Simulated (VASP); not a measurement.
**LaIn: equation of state with PBE**

Crystal: LaIn.

```xyz
2
Lattice="3.9541 0.0000 0.0000 0.0000 3.9541 0.0000 0.0000 0.0000 3.9541" Properties=species:S:1:pos:R:3 pbc="T T T"
La    1.9770    1.9770    1.9770
In    0.0000    0.0000    0.0000
```

The cell comes from a database or a generator and needn't be the stable form of this composition.

```json
{
 "Program": "VASP 6.6.1",
 "Task": "equation of state",
 "Functional": "PBE",
 "Potentials or basis": "VASP PAW PBE potentials, release 64 (La, In_d)",
 "Cutoff": "520 eV",
 "k mesh": "7 × 7 × 7",
 "Occupations": "fermi-dirac, width 0.05 eV",
 "Spin": "no spin polarisation",
 "Further INCAR settings": "ALGO = Normal; EDIFF = 1e-07; NBANDS = 19"
}
```

- Equilibrium volume: 31.13 Å³/atom
- Bulk modulus: 48 GPa
- Pressure derivative of the bulk modulus: 4.1

Energy against volume, from the lowest point:
```tsv
volume (Å³/atom)	energy (meV/atom)
29.056	22.95
29.674	10.78
30.292	3.28
30.910	0.00
31.529	0.53
32.147	4.50
32.765	11.57
```

All runs of the series together: 110 s on 1 thread of AMD EPYC 9R45 (Zen 5), on a shared host.

The run has no spin-orbit coupling, so splittings on La are missing.
